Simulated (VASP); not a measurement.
# B15As16 (a cell with a defect) in VASP: notebook

The runs below take B15As16 (a cell with a defect) through single point, with PBE, LDA, r2SCAN.

Program: VASP 6.6.1. These are calculated values, not measurements. Logs are shortened: lines on timing, memory, paths and dates and some standing lists are left out, and cuts for length are marked.

**1. The cell of the first run**

The cell holds a defect, 31 atoms: a = 8.330 Å, b = 8.330 Å, c = 8.330 Å, α = 109.47°, β = 109.47°, γ = 109.47°.

**2. Single point, PBE**

Contents of INCAR:

```
SYSTEM = B15As16
PREC     = Accurate       ! precision mode
ENCUT    = 420            ! plane-wave cutoff, eV
EDIFF    = 1E-6           ! SCF threshold, eV
ISMEAR   = -1             ! smearing method
SIGMA    = 0.01           ! smearing width, eV
LREAL    = Auto         
LASPH    = .True.         ! aspherical terms in the spheres
NELM     = 120            ! most SCF steps
ALGO     = Normal         ! electronic algorithm
ISIF     = 2              ! what is computed and relaxed
LWAVE    = .False.        ! write WAVECAR
LCHARG   = .True.         ! write CHGCAR
GGA      = PE             ! functional
LELF     = .True.         ! ELF
LVHAR    = .True.       
NELECT   = 128.0        
NBANDS   = 84             ! bands
GGA_COMPAT= .False.
```

Contents of KPOINTS:

```
Automatic mesh
0
Gamma
  1 1 1
  0.25 0.25 0.25
```

Contents of POSCAR:

```
B15As16
1.0
   -4.8093418000      4.8093418000     -4.8093418000
    4.8093418000      4.8093418000      4.8093418000
    4.8093418000     -4.8093418000     -4.8093418000
B As
15 16
Direct
    0.0008763153      0.0005752346      0.7496580925
    0.0001451342      0.2466266798      0.4957339485
    0.0008543789      0.5005526952      0.2496717950
    0.0015697574      0.7473327223     -0.0035649369
    0.2469285922     -0.0001471095      0.4957188736
    0.2469297358      0.2466330216      0.2489558966
    0.2540879918      0.5005583092      0.0036206618
    0.2540611690      0.7544875475      0.7496656819
    0.5008659397      0.0005630708      0.2496577598
    0.5008775837      0.2537668460      0.0035971658
    0.5008715538      0.7545048056      0.5029168440
    0.7476584426      0.0012654538     -0.0035505898
    0.7548032872      0.2537786979      0.7496652660
    0.7547918511      0.5005676660      0.5028846151
    0.7476168568      0.7473098502      0.2503495385
   -0.0002243550     -0.0005335449     -0.0017270555
    0.0019670051      0.2502716692      0.7496711920
    0.0019543215      0.5005550864      0.4993807053
   -0.0002425488      0.7491607271      0.2485621837
    0.2505775323      0.0016570875      0.7496588203
    0.2586448524      0.2583517770      0.5074497928
    0.2505631852      0.5005638194      0.2507832777
    0.2522595712      0.7508533704     -0.0000345162
    0.5008690586      0.0016638451      0.4993621996
    0.5008630287      0.2502835211      0.2507629007
    0.5008481618      0.5005578934     -0.0081268917
    0.5008810145      0.7427875058      0.7496736872
    0.7494813531     -0.0005452929      0.2485661344
    0.7511505005      0.2519334350     -0.0000479276
    0.7430869230      0.5005573736      0.7496723356
    0.7511637039      0.7508644946      0.5010573380
```

Potentials or basis: VASP PAW PBE potentials, release 64 (B, As).

Started as:

```
cat potpaw_PBE.64/B/POTCAR potpaw_PBE.64/As/POTCAR > POTCAR
mpirun -np 1 vasp_std > vasp.out
```

OUTCAR:

```text
SYSTEM = B15As16
   PREC = Accurate
   ENCUT = 420
   EDIFF = 1E-6
   ISMEAR = -1
   LREAL = Auto
   LASPH = .True.
   NELM = 120
   ISIF = 2
   GGA = PE
   NELECT = 128.0

 ion  position               nearest neighbor table
   1  0.001  0.001  0.750-  17 2.08  20 2.08  31 2.08  16 2.08
   2  0.000  0.247  0.496-  28 2.07  21 2.09  18 2.10  17 2.10
   3  0.001  0.501  0.250-  22 2.08  18 2.08  19 2.08  29 2.08
   4  0.002  0.747  0.996-  23 2.07  30 2.09  16 2.10  19 2.10
   5  0.247  1.000  0.496-  19 2.07  21 2.09  20 2.10  24 2.10
   6  0.247  0.247  0.249-  16 2.07  21 2.09  22 2.10  25 2.10
[... 12 lines left out ...]
  19  1.000  0.749  0.249-   5 2.07   3 2.08  15 2.10   4 2.10
  20  0.251  0.002  0.750-   8 2.07   1 2.08  10 2.10   5 2.10
  21  0.259  0.258  0.507-   6 2.09   5 2.09   2 2.09
  22  0.251  0.501  0.251-   7 2.07   3 2.08   6 2.10  11 2.10
  23  0.252  0.751  1.000-   4 2.07   9 2.08   8 2.10   7 2.10
  24  0.501  0.002  0.499-  11 2.07   9 2.08  13 2.10   5 2.10
  25  0.501  0.250  0.251-  10 2.07   9 2.08  14 2.10   6 2.10
  26  0.501  0.501  0.992-  15 2.09   7 2.09  10 2.09
  27  0.501  0.743  0.750-  11 2.09  12 2.09   8 2.09
  28  0.749  0.999  0.249-   2 2.07   9 2.08  12 2.10  15 2.10
  29  0.751  0.252  1.000-  12 2.07   3 2.08  10 2.10  13 2.10
  30  0.743  0.501  0.750-   4 2.09  13 2.09  14 2.09
  31  0.751  0.751  0.501-  15 2.07   1 2.08  14 2.10  11 2.10

  LATTYP: Found a body centered cubic cell.
 ALAT       =     9.6186836000

  Lattice vectors:

 A1 = (  -4.8093418000,   4.8093418000,  -4.8093418000)
 A2 = (   4.8093418000,   4.8093418000,   4.8093418000)
 A3 = (   4.8093418000,  -4.8093418000,  -4.8093418000)

Analysis of symmetry for initial positions (statically):
=====================================================================
 Subroutine PRICEL returns:
 Original cell was already a primitive cell.

 Routine SETGRP: Setting up the symmetry group for a
 body centered cubic supercell.

 Subroutine GETGRP returns: Found  1 space group operations
 (whereof  1 operations were pure point group operations)
 out of a pool of 48 trial point group operations.

The static configuration has the point symmetry C_1 .

Analysis of symmetry for dynamics (positions and initial velocities):
=====================================================================
 Subroutine PRICEL returns:
 Original cell was already a primitive cell.

 Routine SETGRP: Setting up the symmetry group for a
 body centered cubic supercell.

 Subroutine GETGRP returns: Found  1 space group operations
 (whereof  1 operations were pure point group operations)
 out of a pool of 48 trial point group operations.

The dynamic configuration has the point symmetry C_1 .

 Subroutine INISYM returns: Found  1 space group operations
 (whereof  1 operations are pure point group operations),
 and found     1 'primitive' translations

----------------------------------------------------------------------------------------

                                     Primitive cell

  volume of cell :     444.9559

  direct lattice vectors                    reciprocal lattice vectors
    -4.809341800  4.809341800 -4.809341800     0.000000000  0.103964330 -0.103964330
     4.809341800  4.809341800  4.809341800     0.103964330  0.103964330  0.000000000
     4.809341800 -4.809341800 -4.809341800     0.103964330  0.000000000 -0.103964330

  length of vectors
     8.330024349  8.330024349  8.330024349     0.147027766  0.147027766  0.147027766

  position of ions in fractional coordinates (direct lattice)
     0.000876315  0.000575235  0.749658092
     0.000145134  0.246626680  0.495733949
     0.000854379  0.500552695  0.249671795
     0.001569757  0.747332722  0.996435063
     0.246928592  0.999852891  0.495718874
     0.246929736  0.246633022  0.248955897
[... 23 lines left out ...]
     0.743086923  0.500557374  0.749672336
     0.751163704  0.750864495  0.501057338

  ion indices of the primitive-cell ions
   primitive index   ion index
                 1           1
                 2           2
                 3           3
                 4           4
                 5           5
                 6           6
[... 23 lines left out ...]
                30          30
                31          31

----------------------------------------------------------------------------------------

 KPOINTS: Automatic mesh

Automatic generation of k-mesh.
 Grid dimensions read from file:
 generate k-points for:    1    1    1

 Generating k-lattice:

  Cartesian coordinates                     Fractional coordinates (reciprocal lattice)
     0.000000000  0.103964330 -0.103964330     1.000000000  0.000000000  0.000000000
     0.103964330  0.103964330  0.000000000     0.000000000  1.000000000  0.000000000
     0.103964330  0.000000000 -0.103964330     0.000000000  0.000000000  1.000000000

  Length of vectors
     0.147027766  0.147027766  0.147027766

  Shift w.r.t. Gamma in fractional coordinates (k-lattice)
     0.250000000  0.250000000  0.250000000

 Subroutine IBZKPT returns following result:
 ===========================================

 Found      1 irreducible k-points:

 Following reciprocal coordinates:
            Coordinates               Weight
  0.250000  0.250000  0.250000      2.000000
   k-points           NKPTS =      1   k-points in BZ     NKDIM =      1   number of bands    NBANDS=     84
   number of dos      NEDOS =    301   number of ions     NIONS =     31
   total plane-waves  NPLWV = 175616
   dimension x,y,z NGX =    56 NGY =   56 NGZ =   56
   dimension x,y,z NGXF=   112 NGYF=  112 NGZF=  112
   ions per type =              15  16
   NGX,Y,Z   is equivalent  to a cutoff of  11.18, 11.18, 11.18 a.u.
   NGXF,Y,Z  is equivalent  to a cutoff of  22.35, 22.35, 22.35 a.u.
 SYSTEM =  B15As16
   PREC   = accura    normal or accurate (medium, high low for compatibility)
   ISTART =      0    job   : 0-new  1-cont  2-samecut
   ICHARG =      2    charge: 1-file 2-atom 10-const
   ISPIN  =      1    spin polarized calculation?
   LNONCOLLINEAR =      F non collinear calculations
   LSORBIT =      F    spin-orbit coupling
   LASPH  =      T    aspherical Exc in radial PAW
   ENCUT  =  420.0 eV  30.87 Ry    5.56 a.u.  13.92 13.92 13.92*2*pi/ulx,y,z
   NELM   =    120;   NELMIN=  2; NELMDL= -5     # of ELM steps
   EDIFF  = 0.1E-05   stopping-criterion for ELM
   LREAL  =      T    real-space projection
   EDIFFG = 0.1E-04   stopping-criterion for IOM
   NSW    =      0    number of steps for IOM
[... 5 lines left out ...]
   TEBEG  =    0.0;   TEEND  =   0.0 temperature during run
   PSTRESS=    0.0 pullay stress
   NELECT =     128.0000    total number of electrons
   NUPDOWN=      -1.0000    fix difference up-down
   EMIN   =  10.00;   EMAX   =-10.00  energy-range for DOS
   EFERMI =   0.00;   METHOD = LEGACY
   ISMEAR =    -1;   SIGMA  =   0.01  broadening in eV -4-tet -1-fermi 0-gaus
   EFERMI_NEDOS =   21; number of points for ismear=-14 and -15
   IALGO  =     38    algorithm
   IMIX   =      4    mixing-type and parameters
     AMIX     =   0.40;   BMIX     =  1.00
     AMIX_MAG =   1.60;   BMIX_MAG =  1.00
  volume/ion in A,a.u.               =      14.35        96.86
  Fermi-wavevector in a.u.,A,eV,Ry     =   1.080702  2.042230 15.890465  1.167916
  Thomas-Fermi vector in A             =   2.216699
   LORBIT       =      0    0 simple, 1 ext, 2 COOP (PROOUT), +10 PAW based schemes
   GGA     = PE    functional components
   LHFCALC =     F    Hartree Fock is set to
   AEXX    =    0.0000 exact exchange contribution
   IVDW    =     0    specifies the selected vdW correction
   LEPSILON=     F    determine dielectric tensor
   LRPA    =     F    only Hartree local field effects (RPA)
 non-spin polarized calculation
  energy-cutoff  :      420.00
  volume of cell :      444.96
 maximum number of plane-waves:      8676
 NGX is ok and might be reduce to    56
   NGX = 27   NGY = 27   NGZ = 27

 number of electron     127.9999997 magnetization

 Free energy of the ion-electron system (eV)
  ---------------------------------------------------
  ext. energy  EPLUGINS =         0.00000000
  ---------------------------------------------------
  free energy    TOTEN  =      -153.21565244 eV

  energy without entropy =     -153.21565244  energy(sigma->0) =     -153.21565244

 E-fermi :   6.3163     XC(G=0): -10.4985

 val. band max:        6.0310037229   @ k =   0.2500   0.2500   0.2500
 cond. band min:       7.8937585653   @ k =   0.2500   0.2500   0.2500
 fundamental gap:      1.8627548424
 Fermi energy:         6.3162693980

 k-point     1 :       0.2500    0.2500    0.2500
  band No.  band energies     occupation
      1      -8.6220      2.00000
      2      -8.6219      2.00000
      3      -8.6218      2.00000
      4      -8.0956      2.00000
      5      -6.4748      2.00000
      6      -6.4747      2.00000
[... 68 lines left out ...]
     75       8.2466      0.00000
     76       8.4665      0.00000
 [bands above 76 left out]

------------------------ aborting loop because EDIFF is reached ----------------------------------------

  FORCE on cell =-STRESS in cart. coord.  units (eV):
  Direction    XX          YY          ZZ          XY          YZ          ZX
  --------------------------------------------------------------------------------------
  -------------------------------------------------------------------------------------
  Total       33.2205720     33.2430581     33.2205532     -0.0132742     -0.0014539      0.0259034
  in kB      119.6191649    119.7001321    119.6190973     -0.0477971     -0.0052351      0.0932718
  external PRESSURE =     119.6461314 kB  Pullay stress =       0.0000000 kB

 VOLUME and BASIS-vectors are now :
 -----------------------------------------------------------------------------
  energy-cutoff  :      420.00
  volume of cell :      444.96
      direct lattice vectors                 reciprocal lattice vectors
    -4.809341800  4.809341800 -4.809341800     0.000000000  0.103964330 -0.103964330
     4.809341800  4.809341800  4.809341800     0.103964330  0.103964330  0.000000000
     4.809341800 -4.809341800 -4.809341800     0.103964330  0.000000000 -0.103964330

 POSITION                                       TOTAL-FORCE (eV/Angst)
 -----------------------------------------------------------------------------------
      3.60391     -3.59838     -3.60681        -0.000056     -0.003041      0.000028
      3.56957     -1.19734     -1.19874         0.004936     -0.006683      0.005243
      3.60398      1.21068      1.20246        -0.000039     -0.001570      0.001419
      8.37883     -1.19047     -1.20557         0.005755      0.003636     -0.004975
      6.00515      3.61212      1.23699        -0.004616     -0.007077     -0.004964
      1.19589      1.17640     -1.19874        -0.004896      0.003910      0.005689
[... 23 lines left out ...]
      2.43902      2.37568     -4.77184         0.030525     -0.035979      0.032449
      2.40832      4.81401     -2.41119         0.005641     -0.004001     -0.009077
 -----------------------------------------------------------------------------------
    total drift:                               -0.000989      0.051321     -0.030309

  FREE ENERGIE OF THE ION-ELECTRON SYSTEM (eV)
  ---------------------------------------------------
  free  energy   TOTEN  =      -153.2156524437 eV

  energy  without entropy=     -153.2156524437  energy(sigma->0) =     -153.21565244
```

Wall time 68 s (1 thread of AMD EPYC 7R43 (Zen 3), shared host); peak memory 0.36 GiB.

What came out:

```yaml
Free_energy: -153.2157 eV
Largest_force: 0.058 eV/Å
```

Forces in eV/Å, atoms in the order of the input:
```
B    0.000 -0.003  0.000
B    0.005 -0.007  0.005
B    0.000 -0.002  0.001
B    0.006  0.004 -0.005
B   -0.005 -0.007 -0.005
B   -0.005  0.004  0.006
B    0.005 -0.006  0.007
B    0.003 -0.005  0.003
B    0.000 -0.001  0.001
B   -0.004 -0.006 -0.001
B   -0.007  0.005  0.007
B    0.006  0.004 -0.004
B   -0.004 -0.008 -0.004
B   -0.005  0.003  0.006
B    0.007  0.005 -0.005
As  -0.008 -0.006  0.005
As  -0.002  0.011 -0.002
As   0.000  0.002 -0.009
As  -0.011  0.001  0.010
As   0.004  0.015  0.004
As   0.033  0.029 -0.032
As   0.013  0.004 -0.020
As  -0.008  0.002  0.001
As   0.011  0.004  0.000
As   0.009  0.001 -0.018
As  -0.035  0.028  0.037
As  -0.032 -0.035 -0.029
As  -0.015  0.001  0.010
As   0.003  0.006  0.009
As   0.031 -0.036  0.032
As   0.006 -0.004 -0.009
```

Levels at points of the mesh, in eV from the Fermi level:
| k point | band 62 | band 63 | band 64 | band 65 | band 66 | band 67 |
| --- | --- | --- | --- | --- | --- | --- |
| (0.25, 0.25, 0.25) | -0.29 | -0.29 | -0.29 | 1.58 | 1.58 | 1.58 |

Caveat: the k points lie up to 0.92 Å⁻¹ apart; the cell carries a net charge on a neutralising background, which shifts energy and pressure; the cell is charged against a uniform background, so pressure and absolute levels hang on convention.

**3. Single point, PBE**

Contents of INCAR:

```
  ALGO = Normal
  EDIFF = 1E-6
  ENCUT = 420
  GGA = PE
  GGA_COMPAT = F
  ISIF = 2
  ISMEAR = -1
  LASPH = T
  LCHARG = T
  LELF = T
  LREAL = Auto
  LVHAR = T
  LWAVE = F
  NBANDS = 84
  NELECT = 128.0
  NELM = 120
  PREC = Accurate
  SIGMA = 0.01
```

KPOINTS is that of step 2.

Contents of POSCAR:

```
B15As16
1.0
   -4.8093418000      4.8093418000     -4.8093418000
    4.8093418000      4.8093418000      4.8093418000
    4.8093418000     -4.8093418000     -4.8093418000
B As
15 16
Direct
    0.0009382781      0.0040211324      0.7538968222
    0.5016837231      0.4976142473      0.7467650771
    0.0009330799      0.5047421458      0.2531722740
    0.0009392138      0.7508060666     -0.0000415857
    0.2548763534      0.0040200927      0.4999579152
    0.2548713631      0.2508095806      0.2531761207
    0.2477275581      0.4975990685      0.0006914668
    0.2477337959      0.7515537781      0.7467598789
    0.5002132516     -0.0031292224      0.2460282611
    0.5009321650      0.2508228881     -0.0000289021
    0.5009259271      0.7507998288      0.4999628016
    0.7470064823     -0.0031268312     -0.0007746382
    0.7541399948      0.2508019912      0.7538980698
    0.7541510150      0.5047421458      0.4999545884
    0.7470094972      0.7500946387      0.2460360584
    0.0009435803      0.0005242921      0.0010559657
    0.0009276737      0.2508059419      0.7421757796
    0.0009488824      0.4930295243      0.4999731980
    0.0009397336      0.7519033062      0.2496762655
    0.2512289727      0.0022059152      0.7502508971
    0.2431415875      0.2508094767      0.4999649848
    0.2512194080      0.5010919582      0.2513446850
    0.2495459982      0.7497089311     -0.0011387213
    0.5020330433      0.0005102569      0.4999585390
    0.5020324195      0.2508079172      0.2496758496
    0.4998451139      0.4994385094     -0.0011279090
    0.4998423069      0.7497156887      0.7485800864
    0.7587354261      0.0086186430      0.2577581406
    0.7506412832      0.2508089569      0.0010609560
    0.7523259212      0.5010929978      0.7502436196
    0.7506483528      0.7519059053      0.4999625936
```

Potentials or basis: VASP PAW PBE potentials, release 64 (B, As).

Started as:

```
cat potpaw_PBE.64/B/POTCAR potpaw_PBE.64/As/POTCAR > POTCAR
mpirun -np 1 vasp_std > vasp.out
```

It took 70 s on 1 thread of AMD EPYC 7R43 (Zen 3), shared host; peak memory 0.35 GiB.

Results (log left out):

| Quantity | Value |
| --- | --- |
| Free energy | -153.2157 eV |
| Largest force | 0.059 eV/Å |

Forces in eV/Å, atoms in the order of the input:
```
B   -0.005 -0.006 -0.003
B    0.005  0.000 -0.002
B   -0.005  0.002  0.004
B    0.001 -0.002  0.000
B   -0.003 -0.007 -0.003
B   -0.004  0.002  0.005
B    0.003  0.004 -0.003
B    0.003  0.001 -0.005
B    0.005 -0.006  0.004
B   -0.001 -0.002  0.000
B   -0.001 -0.001  0.000
B   -0.002  0.003  0.004
B    0.004 -0.006  0.005
B    0.004 -0.008  0.004
B   -0.003 -0.006 -0.004
As   0.011  0.002 -0.015
As  -0.036  0.028  0.037
As  -0.029 -0.034 -0.029
As   0.011  0.005  0.002
As   0.002  0.004  0.011
As   0.030 -0.033  0.029
As   0.008 -0.003 -0.008
As  -0.016  0.002  0.011
As  -0.003  0.010 -0.004
As  -0.001  0.003 -0.010
As  -0.014  0.003  0.011
As  -0.007 -0.003  0.008
As   0.035  0.027 -0.036
As   0.013  0.002 -0.016
As  -0.010  0.003  0.000
As   0.004  0.014  0.003
```

Levels at points of the mesh, in eV from the Fermi level:
```
           k point  band 61  band 62  band 63  band 64  band 65  band 66  band 67  band 68
(0.25, 0.25, 0.25)    -1.73    -0.29    -0.29    -0.29     1.58     1.58     1.58     1.75
```

Caveat: the k points lie up to 0.92 Å⁻¹ apart; the cell carries a net charge on a neutralising background, which shifts energy and pressure; the cell is charged against a uniform background, so pressure and absolute levels hang on convention.

(Continued in part 2 of 3.)
